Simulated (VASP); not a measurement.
# MnTlF3 (Cm) in VASP: single point with PBEsol+U

Aim: the single point of MnTlF3 with PBEsol+U.

Program: VASP 6.6.1. These are calculated values, not measurements. Logs are shortened: lines on timing, memory, paths and dates and some standing lists are left out, and cuts for length are marked.

## Step 1: The cell of the first run

Symmetry: Cm, No. 8, monoclinic system. The conventional cell has a = 6.050 Å, b = 6.050 Å, c = 4.276 Å, α = 90.00°, β = 90.03°, γ = 90.00°. Mn (site symmetry m) has 6 F at 2.14 Å within 2.8 Å. Tl (site symmetry m) has 12 F at 2.99 to 3.06 Å and 8 Mn at 3.69 to 3.72 Å within 3.9 Å. Within 2.8 Å of F (site symmetry 1) lie 2 Mn at 2.14 Å. F (site symmetry m) has 2 Mn at 2.14 Å within 2.8 Å.

## Step 2: Single point, PBEsol+U, collinear spin, antiferromagnetic start

Contents of INCAR:

```
SYSTEM = MnTlF3
  PREC = Accurate
  ENCUT = 520
  EDIFF = 1E-7
  ISMEAR = -1
  SIGMA = 0.05
  LREAL = .False.
  LASPH = .True.
  NELM = 150
  ALGO = Normal
  ISIF = 2
  LWAVE = .False.
  LCHARG = .False.
  ISPIN = 2
  MAGMOM = 4.66 -4.66 0 0 0 0 0 0 0 0
  LORBIT = 11
  LMAXMIX = 4
  LDAU = .True.
  LDAUTYPE = 2
  LDAUL = 2 -1 -1
  LDAUU = 4 0 0
  LDAUJ = 0 0 0
  LDAUPRINT = 1
  GGA = PS
  NBANDS = 62
  KPAR = 4
```

Contents of KPOINTS:

```
Automatic mesh
0
Gamma
  3 6 6
  0 0 0
```

Contents of POSCAR:

```
MnTlF3
1.0
    6.0504827700     -6.0500893800      0.0000000000
    6.0504827700      0.0000000000      0.0000000000
    3.0233646500     -3.0250446900      4.2760244100
Mn Tl F
2 2 6
Direct
    0.7559552650      0.4977693000      0.4880894700
    0.2559552650      0.4977693000      0.4880894700
    0.5046616000      0.9955163100      0.9906768000
    0.0046616000      0.9955163100      0.9906768000
    0.0070661850      0.4975235800      0.4864203900
    0.5070661850      0.4975235800      0.4864203900
    0.5061630700      0.5007837200      0.9876738600
    0.0061630700      0.5007837200      0.9876738600
    0.5065134250      0.9980763400      0.4864203900
    0.0065134250      0.9980763400      0.4864203900
```

Potentials or basis: VASP PAW PBE potentials, release 64 (Mn_pv, Tl_d, F).

Run with:

```
> cat potpaw_PBE.64/Mn_pv/POTCAR potpaw_PBE.64/Tl_d/POTCAR potpaw_PBE.64/F/POTCAR > POTCAR
> mpirun -np 4 vasp_std > vasp.out
```

OUTCAR:

```text
SYSTEM = MnTlF3
   PREC = Accurate
   ENCUT = 520
   EDIFF = 1E-7
   ISMEAR = -1
   LREAL = .False.
   LASPH = .True.
   NELM = 150
   ISIF = 2
   ISPIN = 2
   LORBIT = 11
   GGA = PS

 ion  position               nearest neighbor table
   1  0.756  0.498  0.488-   7 2.14   6 2.14  10 2.14   8 2.14   9 2.14   5 2.14
   2  0.256  0.498  0.488-   8 2.14   5 2.14   9 2.14   7 2.14  10 2.14   6 2.14
   3  0.505  0.996  0.991-   7 2.99   6 3.01  10 3.01   9 3.02   5 3.02
   4  0.005  0.996  0.991-   8 2.99   5 3.01   9 3.01   6 3.02  10 3.02
   5  0.007  0.498  0.486-   2 2.14   1 2.14   4 3.01   3 3.02
   6  0.507  0.498  0.486-   1 2.14   2 2.14   3 3.01   4 3.02
   7  0.506  0.501  0.988-   1 2.14   2 2.14   3 2.99
   8  0.006  0.501  0.988-   2 2.14   1 2.14   4 2.99
   9  0.507  0.998  0.486-   2 2.14   1 2.14   4 3.01   3 3.02
  10  0.007  0.998  0.486-   1 2.14   2 2.14   3 3.01   4 3.02

  LATTYP: Found a base centered monoclinic cell.
 ALAT       =    10.4737994179
 B/A-ratio  =     0.5776403709
 C/A-ratio  =     0.5776779303
 COS(beta)  =    -0.5773195627

  Lattice vectors:

 A1 = (  -3.0233646500,  -3.0250446900,  -4.2760244100)
 A2 = (  -3.0233646500,   3.0250446900,  -4.2760244100)
 A3 = (   6.0504827700,   0.0000000000,   0.0000000000)

Analysis of symmetry for initial positions (statically):
=====================================================================
 Subroutine PRICEL returns following result:

  LATTYP: Found a base centered monoclinic cell.
 ALAT       =     6.0504827700
 B/A-ratio  =     0.9999349820
 C/A-ratio  =     0.7067245680
 COS(beta)  =    -0.0004388971
[... 12 lines left out ...]
 Subroutine GETGRP returns: Found  2 space group operations
 (whereof  2 operations were pure point group operations)
 out of a pool of  4 trial point group operations.

The static configuration has the point symmetry C_1h.

Analysis of symmetry for dynamics (positions and initial velocities):
=====================================================================
 Subroutine PRICEL returns following result:

  LATTYP: Found a base centered monoclinic cell.
 ALAT       =     6.0504827700
 B/A-ratio  =     0.9999349820
 C/A-ratio  =     0.7067245680
 COS(beta)  =    -0.0004388971
[... 12 lines left out ...]
 Subroutine GETGRP returns: Found  2 space group operations
[... 244 lines left out ...]

 number of electron      93.9999993 magnetization       0.0000000

 Free energy of the ion-electron system (eV)
  ---------------------------------------------------
  ext. energy  EPLUGINS =         0.00000000
  ---------------------------------------------------
  free energy    TOTEN  =       -55.37615471 eV

  energy without entropy =      -55.37615471  energy(sigma->0) =      -55.37615471

 E-fermi :   3.1509     XC(G=0): -10.1220

 val. band max:        1.8406247875   @ k =   0.3333   0.0000  -0.0000
 cond. band min:       5.2483724844   @ k =   0.0000   0.0000   0.5000
 fundamental gap:      3.4077476969
 Fermi energy:         3.1508712066

 spin component 1

 k-point     1 :       0.0000    0.0000    0.0000
  band No.  band energies     occupation
      1     -45.8348      1.00000
      2     -45.8348      1.00000
      3     -45.8344      1.00000
      4     -40.8634      1.00000
      5     -40.8634      1.00000
      6     -40.8630      1.00000
[... 2969 lines left out ...]
     58       9.2419      0.00000
     59      10.6989      0.00000

 [... further k-points ...]

 [bands above 59 left out]

------------------------ aborting loop because EDIFF is reached ----------------------------------------

  FORCE on cell =-STRESS in cart. coord.  units (eV):
  Direction    XX          YY          ZZ          XY          YZ          ZX
  --------------------------------------------------------------------------------------
  -------------------------------------------------------------------------------------
  Total       -2.2994486     -2.2989552     -2.2687315      0.0000000      0.0000000      0.0091849
  in kB      -23.5365222    -23.5314719    -23.2221109      0.0000000      0.0000000      0.0940137
  external PRESSURE =     -23.4300350 kB  Pullay stress =       0.0000000 kB

 VOLUME and BASIS-vectors are now :
 -----------------------------------------------------------------------------
  energy-cutoff  :      520.00
  volume of cell :      156.53
      direct lattice vectors                 reciprocal lattice vectors
     6.050482770 -6.050089380  0.000000000     0.000000000 -0.165286814 -0.116931044
     6.050482770  0.000000000  0.000000000     0.165276068  0.165286814  0.000072539
     3.023364650 -3.025044690  4.276024410     0.000000000  0.000000000  0.233862089

 POSITION                                       TOTAL-FORCE (eV/Angst)
 -----------------------------------------------------------------------------------
      9.06131     -6.05009      2.08708         0.001002     -0.000000     -0.002197
      6.03607     -3.02504      2.08708         0.001002     -0.000000     -0.002197
     12.07198     -6.05009      4.23616         0.004263     -0.000000     -0.003408
      9.04674     -3.02504      4.23616         0.004263     -0.000000     -0.003408
      4.52364     -1.51419      2.07995         0.003613      0.003634      0.002092
      7.54888     -4.53924      2.07995         0.003613      0.003634      0.002092
      9.07861     -6.05009      4.22332        -0.012491     -0.000000      0.001421
      6.05337     -3.02504      4.22332        -0.012491     -0.000000      0.001421
     10.57412     -4.53589      2.07995         0.003613     -0.003634      0.002092
      7.54888     -1.51085      2.07995         0.003613     -0.003634      0.002092
 -----------------------------------------------------------------------------------
    total drift:                                0.000765      0.000010      0.000430

  FREE ENERGIE OF THE ION-ELECTRON SYSTEM (eV)
  ---------------------------------------------------
  free  energy   TOTEN  =       -55.3761547128 eV

  energy  without entropy=      -55.3761547128  energy(sigma->0) =      -55.37615471

 total charge

# of ion       s       p       d       tot
------------------------------------------
    1        0.164   6.145   4.943  11.253
    2        0.164   6.145   4.943  11.253
    3        1.319   0.082   9.675  11.075
    4        1.319   0.082   9.675  11.075
    5        1.734   4.329   0.000   6.063
    6        1.734   4.329   0.000   6.063
    7        1.734   4.329   0.000   6.063
    8        1.734   4.329   0.000   6.063
    9        1.734   4.329   0.000   6.063
   10        1.734   4.329   0.000   6.063
--------------------------------------------------
tot         13.370  38.428  29.236  81.034

 magnetization (x)

# of ion       s       p       d       tot
------------------------------------------
    1        0.016   0.017   4.619   4.652
    2       -0.016  -0.017  -4.619  -4.652
    3       -0.000  -0.000   0.000  -0.000
    4        0.000   0.000  -0.000   0.000
    5        0.000  -0.000   0.000  -0.000
    6       -0.000   0.000   0.000   0.000
    7       -0.000   0.000   0.000   0.000
    8        0.000  -0.000   0.000  -0.000
    9        0.000  -0.000   0.000  -0.000
   10       -0.000   0.000   0.000   0.000
--------------------------------------------------
tot          0.000   0.000   0.000   0.000
```

OSZICAR:

```text
N       E                     dE             d eps       ncg     rms          rms(c)
DAV:   1     0.100719360559E+04    0.10072E+04   -0.51539E+04  8704   0.160E+03
DAV:   2     0.404252386595E+02   -0.96677E+03   -0.90427E+03  8794   0.447E+02
DAV:   3    -0.556490805664E+02   -0.96074E+02   -0.94311E+02  9256   0.145E+02
DAV:   4    -0.577822272384E+02   -0.21331E+01   -0.21265E+01  9306   0.224E+01
DAV:   5    -0.578077412229E+02   -0.25514E-01   -0.25511E-01  9188   0.268E+00    0.208E+01
DAV:   6    -0.544433084343E+02    0.33644E+01   -0.27170E+01  9440   0.297E+01    0.160E+01
DAV:   7    -0.552026412615E+02   -0.75933E+00   -0.26310E+00  9096   0.112E+01    0.102E+01
DAV:   8    -0.546898471629E+02    0.51279E+00   -0.65042E-01  9012   0.572E+00    0.662E+00
DAV:   9    -0.553815230333E+02   -0.69168E+00   -0.12708E-01  9242   0.353E+00    0.118E+00
DAV:  10    -0.553732958386E+02    0.82272E-02   -0.47235E-02  9176   0.108E+00    0.321E-01
DAV:  11    -0.553749664133E+02   -0.16706E-02   -0.56280E-03  9302   0.426E-01    0.182E-01
DAV:  12    -0.553760620366E+02   -0.10956E-02   -0.65937E-04  9120   0.285E-01    0.802E-02
DAV:  13    -0.553761365510E+02   -0.74514E-04   -0.13353E-04  9184   0.800E-02    0.626E-02
DAV:  14    -0.553761521298E+02   -0.15579E-04   -0.37634E-05  9068   0.348E-02    0.329E-02
DAV:  15    -0.553761547827E+02   -0.26528E-05   -0.56679E-06  8972   0.206E-02    0.500E-03
DAV:  16    -0.553761547128E+02    0.69846E-07   -0.84714E-07  8626   0.628E-03
   1 F= -.55376155E+02 E0= -.55376155E+02  d E =-.111255E-10  mag=    -0.0000
```

stdout:

```text
POSCAR found type information on POSCAR MnTlF
 POSCAR found :  3 types and      10 ions
 scaLAPACK will be used
 -----------------------------------------------------------------------------
|                                                                             |
|                                                                             |
|     You enforced a specific xc type in the INCAR file but a different       |
|     I HOPE YOU KNOW WHAT YOU ARE DOING!                                     |
|                                                                             |
 -----------------------------------------------------------------------------

 LDA part: xc-table for (Slater+PW92), standard interpolation
 POSCAR, INCAR and KPOINTS ok, starting setup
 FFT: planning ... GRIDC
 FFT: planning ... GRID_SOFT
 FFT: planning ... GRID
 WAVECAR not read
 entering main loop
```

Run time: 2.8 min. Hardware: 4 MPI ranks of Intel Xeon 6975P-C (Granite Rapids), shared host; peak memory 0.79 GiB.

What came out:

```yaml
Free_energy: -55.3762 eV
Pressure: -2.3 GPa
Largest_force: 0.013 eV/Å
Band_gap_on_the_k_mesh: 3.41 eV
Net_moment: 0.00 μB per cell
Site_moments: Mn +4.65, -4.65; Tl -0.00, +0.00; F -0.00, +0.00 (each value once) μB
Valence_electrons_inside_the_program's_atomic_spheres: Mn 11.25; Tl 11.07; F 6.06
```

Forces in eV/Å, atoms in the order of the input:
```
Mn   0.001  0.000 -0.002
Mn   0.001  0.000 -0.002
Tl   0.004  0.000 -0.003
Tl   0.004  0.000 -0.003
F    0.004  0.004  0.002
F    0.004  0.004  0.002
F   -0.012  0.000  0.001
F   -0.012  0.000  0.001
F    0.004 -0.004  0.002
F    0.004 -0.004  0.002
```

Levels at points of the mesh, in eV from the valence-band top:
Spin up:
| k point | band 44 | band 45 | band 46 | band 47 | band 48 | band 49 | band 50 | band 51 |
| --- | --- | --- | --- | --- | --- | --- | --- | --- |
| (0.00, 0.00, 0.00) | -1.33 | -1.33 | -0.05 | -0.05 | 5.85 | 5.86 | 5.86 | 6.52 |
| (0.00, 0.50, 0.00) | -0.76 | -0.64 | -0.41 | -0.05 | 3.41 | 4.77 | 4.78 | 6.03 |
| (0.00, 0.00, 0.50) | -0.76 | -0.64 | -0.40 | -0.05 | 3.41 | 4.78 | 4.78 | 6.03 |
Spin down:
| k point | band 44 | band 45 | band 46 | band 47 | band 48 | band 49 | band 50 | band 51 |
| --- | --- | --- | --- | --- | --- | --- | --- | --- |
| (0.00, 0.00, 0.00) | -1.33 | -1.33 | -0.05 | -0.05 | 5.85 | 5.86 | 5.86 | 6.52 |
| (0.00, 0.50, 0.00) | -0.76 | -0.64 | -0.41 | -0.05 | 3.41 | 4.77 | 4.78 | 6.03 |
| (0.00, 0.00, 0.50) | -0.76 | -0.64 | -0.40 | -0.05 | 3.41 | 4.78 | 4.78 | 6.03 |

Eigenvalues of the final occupation matrices:
| site | spin | trace | eigenvalues |
| --- | --- | --- | --- |
| site 1 d | 1 | 4.80 | 0.95 0.95 0.95 0.98 0.98 |
| site 1 d | 2 | 0.17 | 0.01 0.01 0.01 0.06 0.06 |
| site 2 d | 1 | 0.17 | 0.01 0.01 0.01 0.06 0.06 |
| site 2 d | 2 | 4.80 | 0.95 0.95 0.95 0.98 0.98 |

Caveat: the PAW data sets were made with another functional, which shifts forces and pressure a little; spin-orbit coupling is left out, which moves the levels of the heavy elements.
